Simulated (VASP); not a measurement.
# InHg (R-3m) in VASP: electric field gradients with PBE

Aim: the electric field gradients of InHg with PBE.

All numbers are computed with VASP 6.6.1; they aren't measurements. Logs are shortened: lines on timing, memory, paths and dates and some standing lists are left out, and cuts for length are marked.

## 1. The undisturbed crystal

Symmetry: R-3m, No. 166, trigonal system. The conventional cell has a = 3.572 Å, b = 3.572 Å, c = 13.168 Å, α = 90.00°, β = 90.00°, γ = 120.00°. Around In (site symmetry -3m) lie 6 Hg at 3.01 Å. Hg (site symmetry -3m) is surrounded by 6 In at 3.01 Å.

## 2. Electric field gradients, PBE (z stretched by -4 % at fixed volume, PAW files)

Input file INCAR:

```
ALGO = Fast
EDIFF = 1E-8
ENCUT = 520
GGA = PE
ISIF = 2
ISMEAR = -1
LASPH = T
LCHARG = F
LEFG = T
LREAL = F
LWAVE = F
NBANDS = 20
NELM = 100
PREC = Accurate
SIGMA = 0.03
```

Input file KPOINTS:

```
k-points
0
Gamma
  14 14 14
```

Input file POSCAR:

```
InHg
1.0
    1.8228302207      1.0524115186      4.2137568000
   -1.8228302207      1.0524115186      4.2137568000
    0.0000000000     -2.1048230373      4.2137568000
In Hg
1 1
Direct
    0.5000000000      0.5000000000      0.5000000000
    0.0000000000      0.0000000000      0.0000000000
```

Potentials or basis: VASP PAW PBE potentials, release 64 (In_d, Hg).

Run with:

```console
cat potpaw_PBE.64/In_d/POTCAR potpaw_PBE.64/Hg/POTCAR > POTCAR
mpirun -np 1 vasp_std > vasp.out
```

OUTCAR:

```text
EDIFF = 1E-8
   ENCUT = 520
   GGA = PE
   ISIF = 2
   ISMEAR = -1
   LASPH = T
   LREAL = F
   NELM = 100
   PREC = Accurate

 ion  position               nearest neighbor table
   1  0.500  0.500  0.500-   2 2.98   2 2.98   2 2.98   2 2.98   2 2.98   2 2.98
   2  0.000  0.000  0.000-   1 2.98   1 2.98   1 2.98   1 2.98   1 2.98   1 2.98

  LATTYP: Found a trigonal (rhomboedric) cell.
 ALAT       =     4.7102044953
 COS(alpha) =     0.7004682176

  Lattice vectors:

 A1 = (   1.8228302207,   1.0524115186,   4.2137568000)
 A2 = (  -1.8228302207,   1.0524115186,   4.2137568000)
 A3 = (   0.0000000000,  -2.1048230373,   4.2137568000)

Analysis of symmetry for initial positions (statically):
=====================================================================
 Subroutine PRICEL returns:
 Original cell was already a primitive cell.

 Routine SETGRP: Setting up the symmetry group for a
 trigonal (rhombohedral) supercell.

 Subroutine GETGRP returns: Found 12 space group operations
 (whereof 12 operations were pure point group operations)
 out of a pool of 12 trial point group operations.

The static configuration has the point symmetry D_3d.

Analysis of symmetry for dynamics (positions and initial velocities):
=====================================================================
 Subroutine PRICEL returns:
 Original cell was already a primitive cell.

 Routine SETGRP: Setting up the symmetry group for a
 trigonal (rhombohedral) supercell.

 Subroutine GETGRP returns: Found 12 space group operations
 (whereof 12 operations were pure point group operations)
 out of a pool of 12 trial point group operations.

The dynamic configuration has the point symmetry D_3d.

 Subroutine INISYM returns: Found 12 space group operations
 (whereof 12 operations are pure point group operations),
 and found     1 'primitive' translations

----------------------------------------------------------------------------------------

                                     Primitive cell

  volume of cell :      48.5012

  direct lattice vectors                    reciprocal lattice vectors
     1.822830221  1.052411519  4.213756800     0.274298722  0.158366441  0.079105973
    -1.822830221  1.052411519  4.213756800    -0.274298722  0.158366441  0.079105973
     0.000000000 -2.104823037  4.213756800     0.000000000 -0.316732882  0.079105973

  length of vectors
     4.710204495  4.710204495  4.710204495     0.326462055  0.326462055  0.326462055

  position of ions in fractional coordinates (direct lattice)
     0.500000000  0.500000000  0.500000000
     0.000000000  0.000000000  0.000000000

  ion indices of the primitive-cell ions
   primitive index   ion index
                 1           1
                 2           2

----------------------------------------------------------------------------------------

 KPOINTS: k-points

Automatic generation of k-mesh.
 Grid dimensions read from file:
 generate k-points for:   14   14   14

 Generating k-lattice:

  Cartesian coordinates                     Fractional coordinates (reciprocal lattice)
     0.019592766  0.011311889  0.005650427     0.071428571  0.000000000  0.000000000
    -0.019592766  0.011311889  0.005650427     0.000000000  0.071428571  0.000000000
     0.000000000 -0.022623777  0.005650427     0.000000000  0.000000000  0.071428571

  Length of vectors
     0.023318718  0.023318718  0.023318718

  Shift w.r.t. Gamma in fractional coordinates (k-lattice)
     0.000000000  0.000000000  0.000000000

 Subroutine IBZKPT returns following result:
 ===========================================

 Found    288 irreducible k-points:

 Following reciprocal coordinates:
            Coordinates               Weight
  0.000000  0.000000  0.000000      1.000000
  0.071429 -0.000000  0.000000      6.000000
  0.142857 -0.000000  0.000000      6.000000
  0.214286  0.000000  0.000000      6.000000
  0.285714  0.000000  0.000000      6.000000
  0.357143  0.000000  0.000000      6.000000
[... 16 lines left out ...]
  0.214286  0.142857  0.000000     12.000000
  0.285714  0.142857  0.000000     12.000000
 [... further k-points ...]
   k-points           NKPTS =    288   k-points in BZ     NKDIM =    288   number of bands    NBANDS=     20
   number of dos      NEDOS =    301   number of ions     NIONS =      2
   total plane-waves  NPLWV =  46656
   dimension x,y,z NGX =    36 NGY =   36 NGZ =   36
   dimension x,y,z NGXF=    72 NGYF=   72 NGZF=   72
   ions per type =               1   1
   NGX,Y,Z   is equivalent  to a cutoff of  12.71, 12.71, 12.71 a.u.
   NGXF,Y,Z  is equivalent  to a cutoff of  25.41, 25.41, 25.41 a.u.
 SYSTEM =  unknown system
   PREC   = accura    normal or accurate (medium, high low for compatibility)
   ISTART =      0    job   : 0-new  1-cont  2-samecut
   ICHARG =      2    charge: 1-file 2-atom 10-const
   ISPIN  =      1    spin polarized calculation?
   LNONCOLLINEAR =      F non collinear calculations
   LSORBIT =      F    spin-orbit coupling
   LASPH  =      T    aspherical Exc in radial PAW
   ENCUT  =  520.0 eV  38.22 Ry    6.18 a.u.   8.76  8.76  8.76*2*pi/ulx,y,z
   NELM   =    100;   NELMIN=  2; NELMDL= -5     # of ELM steps
   EDIFF  = 0.1E-07   stopping-criterion for ELM
   LREAL  =      F    real-space projection
   EDIFFG = 0.1E-06   stopping-criterion for IOM
   NSW    =      0    number of steps for IOM
   IBRION =     -1    ionic relax: 0-MD 1-quasi-New 2-CG
   NFREE  =      0    steps in history (QN), initial steepest desc. (CG)
   ISIF   =      2    stress and relaxation
   ISYM   =      2    0-nonsym 1-usesym 2-fastsym
   POTIM  = 0.5000    time-step for ionic-motion
   TEBEG  =    0.0;   TEEND  =   0.0 temperature during run
   PSTRESS=    0.0 pullay stress
   NELECT =      25.0000    total number of electrons
   NUPDOWN=      -1.0000    fix difference up-down
   EMIN   =  10.00;   EMAX   =-10.00  energy-range for DOS
   EFERMI =   0.00;   METHOD = LEGACY
   ISMEAR =    -1;   SIGMA  =   0.03  broadening in eV -4-tet -1-fermi 0-gaus
   EFERMI_NEDOS =   21; number of points for ismear=-14 and -15
   IALGO  =     68    algorithm
   IMIX   =      4    mixing-type and parameters
     AMIX     =   0.40;   BMIX     =  1.00
     AMIX_MAG =   1.60;   BMIX_MAG =  1.00
  volume/ion in A,a.u.               =      24.25       163.65
  Fermi-wavevector in a.u.,A,eV,Ry     =   1.312615  2.480482 23.442264  1.722958
  Thomas-Fermi vector in A             =   2.442995
   LORBIT       =      0    0 simple, 1 ext, 2 COOP (PROOUT), +10 PAW based schemes
   GGA     = PE    functional components
   LHFCALC =     F    Hartree Fock is set to
   AEXX    =    0.0000 exact exchange contribution
   IVDW    =     0    specifies the selected vdW correction
   LEPSILON=     F    determine dielectric tensor
   LRPA    =     F    only Hartree local field effects (RPA)
 non-spin polarized calculation
 RMM-DIIS sequential band-by-band and
  energy-cutoff  :      520.00
  volume of cell :       48.50
 maximum number of plane-waves:      1321
   NGX = 17   NGY = 17   NGZ = 17

 number of electron      25.0000003 magnetization

 Free energy of the ion-electron system (eV)
  ---------------------------------------------------
  ext. energy  EPLUGINS =         0.00000000
  ---------------------------------------------------
  free energy    TOTEN  =        -2.65876441 eV

  energy without entropy =       -2.65619070  energy(sigma->0) =       -2.65747755

 E-fermi :   5.6196     XC(G=0): -10.6307

 val. band max:        5.6112306390   @ k =  -0.1429   0.5000   0.1429
 cond. band min:       5.6291320605   @ k =  -0.3571   0.3571   0.1429
 fundamental gap:      0.0179014215
 Fermi energy:         5.6195559762

 k-point     1 :       0.0000    0.0000    0.0000
  band No.  band energies     occupation
      1      -9.0845      2.00000
      2      -9.0841      2.00000
      3      -9.0841      2.00000
      4      -9.0027      2.00000
      5      -9.0027      2.00000
      6      -4.1194      2.00000
[... 12 lines left out ...]
     19      15.8924      0.00000
     20      16.5396      0.00000

 k-point     2 :       0.0714   -0.0000    0.0000
  band No.  band energies     occupation
      1      -9.0860      2.00000
      2      -9.0779      2.00000
      3      -9.0769      2.00000
      4      -9.0054      2.00000
      5      -9.0013      2.00000
      6      -4.0311      2.00000
[... 12 lines left out ...]
     19      15.5863      0.00000
     20      16.9701      0.00000

 k-point     3 :       0.1429   -0.0000    0.0000
  band No.  band energies     occupation
      1      -9.0911      2.00000
      2      -9.0596      2.00000
      3      -9.0581      2.00000
      4      -9.0127      2.00000
      5      -8.9961      2.00000
      6      -3.7700      2.00000
[... 12 lines left out ...]
     19      15.1524      0.00000
     20      17.7963      0.00000

 k-point     4 :       0.2143    0.0000    0.0000
  band No.  band energies     occupation
      1      -9.0987      2.00000
      2      -9.0359      2.00000
      3      -9.0352      2.00000
      4      -9.0214      2.00000
      5      -8.9832      2.00000
      6      -3.3515      2.00000
[... 12 lines left out ...]
     19      14.7475      0.00000
     20      18.8354      0.00000

 k-point     5 :       0.2857    0.0000    0.0000
  band No.  band energies     occupation
      1      -9.1071      2.00000
      2      -9.0377      2.00000
      3      -9.0212      2.00000
      4      -9.0016      2.00000
      5      -8.9585      2.00000
      6      -2.8262      2.00000
[... 12 lines left out ...]
     19      14.4499      0.00000
     20      19.3595      0.00000
[... 353 lines left out ...]
      6      -3.8734      2.00000
[... 12 lines left out ...]
     19      16.1566      0.00000
     20      17.0877      0.00000

 k-point    22 :       0.1429    0.1429    0.0000
  band No.  band energies     occupation
      1      -9.0864      2.00000
      2      -9.0628      2.00000
      3      -9.0609      2.00000
      4      -9.0093      2.00000
      5      -8.9951      2.00000
      6      -3.7049      2.00000
[... 12 lines left out ...]
     19      16.0240      0.00000
     20      18.3604      0.00000

 k-point    23 :       0.2143    0.1429    0.0000
  band No.  band energies     occupation
      1      -9.0861      2.00000
      2      -9.0625      2.00000
      3      -9.0414      2.00000
      4      -9.0137      2.00000
      5      -8.9864      2.00000
      6      -3.4247      2.00000
[... 12 lines left out ...]
     19      16.5624      0.00000
     20      18.0920      0.00000

 k-point    24 :       0.2857    0.1429    0.0000
  band No.  band energies     occupation
      1      -9.0869      2.00000
      2      -9.0527      2.00000
      3      -9.0295      2.00000
      4      -9.0186      2.00000
      5      -8.9684      2.00000
      6      -3.0127      2.00000
[... 12 lines left out ...]
     19      16.5307      0.00000
     20      17.8202      0.00000

 [... further k-points ...]

------------------------ aborting loop because EDIFF is reached ----------------------------------------

  FORCE on cell =-STRESS in cart. coord.  units (eV):
  Direction    XX          YY          ZZ          XY          YZ          ZX
  --------------------------------------------------------------------------------------
  -------------------------------------------------------------------------------------
  Total        1.3267751      1.3267751      2.1295166      0.0000000     -0.0000000      0.0000000
  in kB       43.8283761     43.8283761     70.3459486      0.0000000     -0.0000000      0.0000000
  external PRESSURE =      52.6675669 kB  Pullay stress =       0.0000000 kB

 VOLUME and BASIS-vectors are now :
 -----------------------------------------------------------------------------
  energy-cutoff  :      520.00
  volume of cell :       48.50
      direct lattice vectors                 reciprocal lattice vectors
     1.822830221  1.052411519  4.213756800     0.274298722  0.158366441  0.079105973
    -1.822830221  1.052411519  4.213756800    -0.274298722  0.158366441  0.079105973
     0.000000000 -2.104823037  4.213756800     0.000000000 -0.316732882  0.079105973

 POSITION                                       TOTAL-FORCE (eV/Angst)
 -----------------------------------------------------------------------------------
      0.00000     -0.00000      6.32064         0.000000     -0.000000     -0.000000
      0.00000      0.00000      0.00000        -0.000000      0.000000      0.000000
 -----------------------------------------------------------------------------------
    total drift:                                0.000000     -0.000000      0.000000

  FREE ENERGIE OF THE ION-ELECTRON SYSTEM (eV)
  ---------------------------------------------------
  free  energy   TOTEN  =        -2.6587644061 eV

  energy  without entropy=       -2.6561907022  energy(sigma->0) =       -2.65747755

 Electric field gradients (V/A^2)
---------------------------------------------------------------------
 ion       V_xx      V_yy      V_zz      V_xy      V_xz      V_yz
---------------------------------------------------------------------
   1      32.650    32.650   -65.301    -0.000    -0.000     0.000
   2     104.953   104.953  -209.906     0.000     0.000     0.000
---------------------------------------------------------------------

 Electric field gradients after diagonalization (V/A^2)
 (convention: |V_zz| > |V_xx| > |V_yy|)
----------------------------------------------------------------------
 ion       V_xx      V_yy      V_zz     asymmetry (V_yy - V_xx)/ V_zz
----------------------------------------------------------------------
   1      32.650    32.650   -65.301       0.000
   2     104.953   104.953  -209.906       0.000
----------------------------------------------------------------------

           NMR quadrupolar parameters

 Cq : quadrupolar parameter    Cq=e*Q*V_zz/h
 eta: asymmetry parameters     (V_yy - V_xx)/ V_zz
 Q  : nuclear electric quadrupole moment in mb (millibarn)
----------------------------------------------------------------------
 ion       Cq(MHz)       eta       Q (mb)
----------------------------------------------------------------------
   1      -0.158       0.000       1.000
   2      -0.508       0.000       1.000
----------------------------------------------------------------------
```

It took 4.1 min on 1 thread of Intel Xeon 6975P-C (Granite Rapids), shared host; peak memory 0.43 GiB.

Results:

```yaml
Free_energy: -2.6588 eV
Pressure: 5.3 GPa
Band_gap_on_the_k_mesh: none (metal or under the smearing width)
```

Electric field gradients, principal values (V/Å²):
```csv
atom,Vxx,Vyy,Vzz
1 In,32.650,32.650,-65.301
2 Hg,104.953,104.953,-209.906
```
